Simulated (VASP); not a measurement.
# Re3B (Cmcm) in VASP: single point with PBEsol

Aim: the single point of Re3B with PBEsol.

Program: VASP 6.6.1. These are calculated values, not measurements. Logs are shortened: lines on timing, memory, paths and dates and some standing lists are left out, and cuts for length are marked.

## 1. The cell of the first run

It takes space group Cmcm (No. 63, orthorhombic). Conventional cell: a = 2.881 Å, b = 9.326 Å, c = 7.272 Å, α = 90.00°, β = 90.00°, γ = 90.00°. Within 3.1 Å of Re (site symmetry m2m) lie 3 B at 2.21 to 2.99 Å and 12 Re at 2.76 to 3.03 Å. Re (site symmetry m) has 3 B at 2.23 to 2.56 Å and 11 Re at 2.66 to 3.03 Å within 3.1 Å. Within 3.0 Å of B (site symmetry m2m) lie 9 Re at 2.21 to 2.99 Å and 2 B at 2.88 Å.

## 2. Single point, PBEsol

INCAR reads:

```
PREC = Accurate ; ENCUT = 520
EDIFF = 1E-7 ; ISMEAR = 0
SIGMA = 0.1 ; LREAL = False
LASPH = True ; NELM = 60
ALGO = Fast ; ISIF = 2
LWAVE = False ; LCHARG = True
GGA = PS ; LELF = True
LVHAR = True ; NBANDS = 34
```

KPOINTS reads:

```
regular mesh
0
Gamma
  12 12 6
```

POSCAR reads:

```
Re3B
1.0
    1.4405697951     -4.6631654736      0.0000000000
    1.4405697951      4.6631654736      0.0000000000
    0.0000000000      0.0000000000      7.2717494245
Re B
6 2
Direct
    0.5755336952      0.4244663048      0.7500000000
    0.4244663048      0.5755336952      0.2500000000
    0.8669362696      0.1330637304      0.5649778538
    0.1330637304      0.8669362696      0.0649778538
    0.1330637304      0.8669362696      0.4350221462
    0.8669362696      0.1330637304      0.9350221462
    0.2545326798      0.7454673202      0.7500000000
    0.7454673202      0.2545326798      0.2500000000
```

Potentials or basis: VASP PAW PBE potentials, release 64 (Re, B).

Launch:

```bash
cat potpaw_PBE.64/Re/POTCAR potpaw_PBE.64/B/POTCAR > POTCAR
mpirun -np 1 vasp_std > vasp.out
```

OUTCAR:

```text
PREC = Accurate
   ENCUT = 520
   EDIFF = 1E-7
   ISMEAR = 0
   LREAL = False
   LASPH = True
   NELM = 60
   ISIF = 2
   GGA = PS

 ion  position               nearest neighbor table
   1  0.576  0.424  0.750-   7 2.21   7 2.21   5 2.76   4 2.76   4 2.76   5 2.76   3 2.77   6 2.77
                             6 2.77   3 2.77   6 3.03   3 3.03
   2  0.424  0.576  0.250-   8 2.21   8 2.21   6 2.76   3 2.76   3 2.76   6 2.76   5 2.77   4 2.77
                             4 2.77   5 2.77   5 3.03   4 3.03
   3  0.867  0.133  0.565-   7 2.23   7 2.23   8 2.56   5 2.66   6 2.69   2 2.76   2 2.76   1 2.77
                             1 2.77   5 2.78   5 2.78   1 3.03
   4  0.133  0.867  0.065-   8 2.23   8 2.23   7 2.56   6 2.66   5 2.69   1 2.76   1 2.76   2 2.77
                             2 2.77   6 2.78   6 2.78   2 3.03
   5  0.133  0.867  0.435-   8 2.23   8 2.23   7 2.56   3 2.66   4 2.69   1 2.76   1 2.76   2 2.77
                             2 2.77   3 2.78   3 2.78   2 3.03
   6  0.867  0.133  0.935-   7 2.23   7 2.23   8 2.56   4 2.66   3 2.69   2 2.76   2 2.76   1 2.77
                             1 2.77   4 2.78   4 2.78   1 3.03
   7  0.255  0.745  0.750-   1 2.21   1 2.21   6 2.23   3 2.23   3 2.23   6 2.23   5 2.56   4 2.56

   8  0.745  0.255  0.250-   2 2.21   2 2.21   4 2.23   5 2.23   5 2.23   4 2.23   6 2.56   3 2.56

  LATTYP: Found a base centered orthorhombic cell.
 ALAT       =     2.8811395902
 B/A-ratio  =     3.2370284935
 C/A-ratio  =     2.5239143043

  Lattice vectors:

 A1 = (   1.4405697951,  -4.6631654736,   0.0000000000)
 A2 = (   1.4405697951,   4.6631654736,   0.0000000000)
 A3 = (   0.0000000000,   0.0000000000,   7.2717494245)

Analysis of symmetry for initial positions (statically):
=====================================================================
 Subroutine PRICEL returns:
 Original cell was already a primitive cell.

 Routine SETGRP: Setting up the symmetry group for a
 base centered orthorhombic supercell.

 Subroutine GETGRP returns: Found  8 space group operations
 (whereof  4 operations were pure point group operations)
 out of a pool of  8 trial point group operations.

The static configuration has the point symmetry C_2h.
 The point group associated with its full space group is D_2h.

Analysis of symmetry for dynamics (positions and initial velocities):
=====================================================================
 Subroutine PRICEL returns:
 Original cell was already a primitive cell.

 Routine SETGRP: Setting up the symmetry group for a
 base centered orthorhombic supercell.

 Subroutine GETGRP returns: Found  8 space group operations
 (whereof  4 operations were pure point group operations)
 out of a pool of  8 trial point group operations.

The dynamic configuration has the point symmetry C_2h.
 The point group associated with its full space group is D_2h.

 Subroutine INISYM returns: Found  8 space group operations
 (whereof  4 operations are pure point group operations),
 and found     1 'primitive' translations

----------------------------------------------------------------------------------------

                                     Primitive cell

  volume of cell :      97.6976

  direct lattice vectors                    reciprocal lattice vectors
     1.440569795 -4.663165474  0.000000000     0.347084884 -0.107223302  0.000000000
     1.440569795  4.663165474  0.000000000     0.347084884  0.107223302  0.000000000
     0.000000000  0.000000000  7.271749425     0.000000000  0.000000000  0.137518490

  length of vectors
     4.880609959  4.880609959  7.271749425     0.363269532  0.363269532  0.137518490

  position of ions in fractional coordinates (direct lattice)
     0.575533695  0.424466305  0.750000000
     0.424466305  0.575533695  0.250000000
     0.866936270  0.133063730  0.564977854
     0.133063730  0.866936270  0.064977854
     0.133063730  0.866936270  0.435022146
     0.866936270  0.133063730  0.935022146
     0.254532680  0.745467320  0.750000000
     0.745467320  0.254532680  0.250000000

  ion indices of the primitive-cell ions
   primitive index   ion index
                 1           1
                 2           2
                 3           3
                 4           4
                 5           5
                 6           6
                 7           7
                 8           8

----------------------------------------------------------------------------------------

 KPOINTS: regular mesh

Automatic generation of k-mesh.
 Grid dimensions read from file:
 generate k-points for:   12   12    6

 Generating k-lattice:

  Cartesian coordinates                     Fractional coordinates (reciprocal lattice)
     0.028923740 -0.008935275  0.000000000     0.083333333  0.000000000  0.000000000
     0.028923740  0.008935275  0.000000000     0.000000000  0.083333333  0.000000000
     0.000000000  0.000000000  0.022919748     0.000000000  0.000000000  0.166666667

  Length of vectors
     0.030272461  0.030272461  0.022919748

  Shift w.r.t. Gamma in fractional coordinates (k-lattice)
     0.000000000  0.000000000  0.000000000

 Subroutine IBZKPT returns following result:
 ===========================================

 Found    172 irreducible k-points:

 Following reciprocal coordinates:
            Coordinates               Weight
  0.000000  0.000000  0.000000      1.000000
  0.083333 -0.000000  0.000000      4.000000
  0.166667  0.000000  0.000000      4.000000
  0.250000 -0.000000  0.000000      4.000000
  0.333333 -0.000000  0.000000      4.000000
  0.416667 -0.000000  0.000000      4.000000
[... 16 lines left out ...]
  0.500000  0.166667  0.000000      4.000000
 -0.416667  0.166667  0.000000      4.000000
 [... further k-points ...]
   k-points           NKPTS =    172   k-points in BZ     NKDIM =    172   number of bands    NBANDS=     34
   number of dos      NEDOS =    301   number of ions     NIONS =      8
   total plane-waves  NPLWV =  69984
   dimension x,y,z NGX =    36 NGY =   36 NGZ =   54
   dimension x,y,z NGXF=    72 NGYF=   72 NGZF=  108
   ions per type =               6   2
   NGX,Y,Z   is equivalent  to a cutoff of  12.26, 12.26, 12.35 a.u.
   NGXF,Y,Z  is equivalent  to a cutoff of  24.53, 24.53, 24.69 a.u.
 SYSTEM =  unknown system
   PREC   = accura    normal or accurate (medium, high low for compatibility)
   ISTART =      0    job   : 0-new  1-cont  2-samecut
   ICHARG =      2    charge: 1-file 2-atom 10-const
   ISPIN  =      1    spin polarized calculation?
   LNONCOLLINEAR =      F non collinear calculations
   LSORBIT =      F    spin-orbit coupling
   LASPH  =      T    aspherical Exc in radial PAW
   ENCUT  =  520.0 eV  38.22 Ry    6.18 a.u.   9.07  9.07 13.52*2*pi/ulx,y,z
   NELM   =     60;   NELMIN=  2; NELMDL= -5     # of ELM steps
   EDIFF  = 0.1E-06   stopping-criterion for ELM
   LREAL  =      F    real-space projection
   EDIFFG = 0.1E-05   stopping-criterion for IOM
   NSW    =      0    number of steps for IOM
   IBRION =     -1    ionic relax: 0-MD 1-quasi-New 2-CG
   NFREE  =      0    steps in history (QN), initial steepest desc. (CG)
   ISIF   =      2    stress and relaxation
   ISYM   =      2    0-nonsym 1-usesym 2-fastsym
   POTIM  = 0.5000    time-step for ionic-motion
   TEBEG  =    0.0;   TEEND  =   0.0 temperature during run
   PSTRESS=    0.0 pullay stress
   NELECT =      48.0000    total number of electrons
   NUPDOWN=      -1.0000    fix difference up-down
   EMIN   =  10.00;   EMAX   =-10.00  energy-range for DOS
   EFERMI =   0.00;   METHOD = LEGACY
   ISMEAR =     0;   SIGMA  =   0.10  broadening in eV -4-tet -1-fermi 0-gaus
   EFERMI_NEDOS =   21; number of points for ismear=-14 and -15
   IALGO  =     68    algorithm
   IMIX   =      4    mixing-type and parameters
     AMIX     =   0.40;   BMIX     =  1.00
     AMIX_MAG =   1.60;   BMIX_MAG =  1.00
  volume/ion in A,a.u.               =      12.21        82.41
  Fermi-wavevector in a.u.,A,eV,Ry     =   1.291796  2.441140 22.704540  1.668737
  Thomas-Fermi vector in A             =   2.423544
   LORBIT       =      0    0 simple, 1 ext, 2 COOP (PROOUT), +10 PAW based schemes
   GGA     = PS    functional components
   LHFCALC =     F    Hartree Fock is set to
   AEXX    =    0.0000 exact exchange contribution
   IVDW    =     0    specifies the selected vdW correction
   LEPSILON=     F    determine dielectric tensor
   LRPA    =     F    only Hartree local field effects (RPA)
 non-spin polarized calculation
 RMM-DIIS sequential band-by-band and
 Gauss-broadening in eV      SIGMA  =   0.10
  energy-cutoff  :      520.00
  volume of cell :       97.70
 maximum number of plane-waves:      2663
   NGX = 19   NGY = 19   NGZ = 27

 number of electron      48.0000000 magnetization

 Free energy of the ion-electron system (eV)
  ---------------------------------------------------
  ext. energy  EPLUGINS =         0.00000000
  ---------------------------------------------------
  free energy    TOTEN  =       -96.04121830 eV

  energy without entropy =      -96.02175069  energy(sigma->0) =      -96.03148449

 E-fermi :   8.6647     XC(G=0): -13.8485

 val. band max:        8.6560896777   @ k =  -0.1667   0.0833   0.3333
 cond. band min:       8.6647829608   @ k =   0.5000   0.4167   0.3333
 fundamental gap:      0.0086932831
 Fermi energy:         8.6647363487

 k-point     1 :       0.0000    0.0000    0.0000
  band No.  band energies     occupation
      1      -3.5973      2.00000
      2      -1.5089      2.00000
      3       0.5623      2.00000
      4       0.7666      2.00000
      5       2.2124      2.00000
      6       3.0932      2.00000
[... 26 lines left out ...]
     33      11.1292      0.00000
     34      11.8020      0.00000

 k-point     2 :       0.0833   -0.0000    0.0000
  band No.  band energies     occupation
      1      -3.4256      2.00000
      2      -1.4277      2.00000
      3       0.7049      2.00000
      4       0.9273      2.00000
      5       2.3971      2.00000
      6       3.1249      2.00000
[... 806 lines left out ...]
 k-point    24 :      -0.4167    0.1667    0.0000
  band No.  band energies     occupation
      1      -1.8599      2.00000
      2      -0.8141      2.00000
      3       1.1641      2.00000
      4       1.7101      2.00000
      5       2.1322      2.00000
      6       2.8684      2.00000
[... 26 lines left out ...]
     33      11.5560      0.00000
     34      12.4982      0.00000

 [... further k-points ...]

------------------------ aborting loop because EDIFF is reached ----------------------------------------

  FORCE on cell =-STRESS in cart. coord.  units (eV):
  Direction    XX          YY          ZZ          XY          YZ          ZX
  --------------------------------------------------------------------------------------
  -------------------------------------------------------------------------------------
  Total        0.6897856      0.5546398      0.6047930      0.0000000      0.0000000      0.0000000
  in kB       11.3120325      9.0957296      9.9182105      0.0000000      0.0000000      0.0000000
  external PRESSURE =      10.1086576 kB  Pullay stress =       0.0000000 kB

 VOLUME and BASIS-vectors are now :
 -----------------------------------------------------------------------------
  energy-cutoff  :      520.00
  volume of cell :       97.70
      direct lattice vectors                 reciprocal lattice vectors
     1.440569795 -4.663165474  0.000000000     0.347084884 -0.107223302  0.000000000
     1.440569795  4.663165474  0.000000000     0.347084884  0.107223302  0.000000000
     0.000000000  0.000000000  7.271749425     0.000000000  0.000000000  0.137518490

 POSITION                                       TOTAL-FORCE (eV/Angst)
 -----------------------------------------------------------------------------------
      1.44057     -0.70445      5.45381         0.000000      0.065082      0.000000
      1.44057      0.70445      1.81794         0.000000     -0.065082      0.000000
      1.44057     -3.42217      4.10838         0.000000     -0.071041     -0.031888
      1.44057      3.42217      0.47250         0.000000      0.071041     -0.031888
      1.44057      3.42217      3.16337         0.000000      0.071041      0.031888
      1.44057     -3.42217      6.79925         0.000000     -0.071041      0.031888
      1.44057      2.28931      5.45381         0.000000     -0.009242     -0.000000
      1.44057     -2.28931      1.81794         0.000000      0.009242      0.000000
 -----------------------------------------------------------------------------------
    total drift:                               -0.000000     -0.000000      0.000000

  FREE ENERGIE OF THE ION-ELECTRON SYSTEM (eV)
  ---------------------------------------------------
  free  energy   TOTEN  =       -96.0412182953 eV

  energy  without entropy=      -96.0217506904  energy(sigma->0) =      -96.03148449
```

Run time: 22 min. Hardware: 1 thread of Intel Xeon Platinum 8488C (Sapphire Rapids), shared host; peak memory 0.58 GiB.

Results:

```yaml
Free_energy: -96.0412 eV
Pressure: 1.0 GPa
Largest_force: 0.078 eV/Å
Band_gap_on_the_k_mesh: zero (bands 24 and 25 overlap by 2.13 eV)
```

Forces in eV/Å, atoms in the order of the input:
```
Re   0.000  0.065  0.000
Re   0.000 -0.065  0.000
Re   0.000 -0.071 -0.032
Re   0.000  0.071 -0.032
Re   0.000  0.071  0.032
Re   0.000 -0.071  0.032
B    0.000 -0.009  0.000
B    0.000  0.009  0.000
```

Levels at points of the mesh, in eV from the Fermi level:
| k point | band 22 | band 23 | band 24 | band 25 | band 26 | band 27 |
| --- | --- | --- | --- | --- | --- | --- |
| (0.00, 0.00, 0.00) | -1.59 | -0.86 | -0.75 | -0.06 | 0.04 | 0.29 |
| (0.50, 0.00, 0.00) | -0.78 | -0.69 | 1.42 | 1.81 | 1.92 | 2.17 |
| (0.50, 0.50, 0.00) | -1.74 | -1.65 | -1.13 | -0.70 | -0.56 | 0.67 |
| (0.00, 0.00, 0.50) | -1.62 | -1.11 | -1.11 | 0.07 | 0.07 | 0.70 |
| (0.50, 0.00, 0.50) | -1.27 | 0.75 | 0.75 | 1.59 | 1.59 | 2.30 |
| (0.50, 0.50, 0.50) | -0.72 | -0.65 | -0.65 | 0.19 | 0.19 | 0.59 |

Caveat: the PAW data sets were made with another functional, which shifts forces and pressure a little; spin-orbit coupling is left out, which moves the levels of the heavy elements.
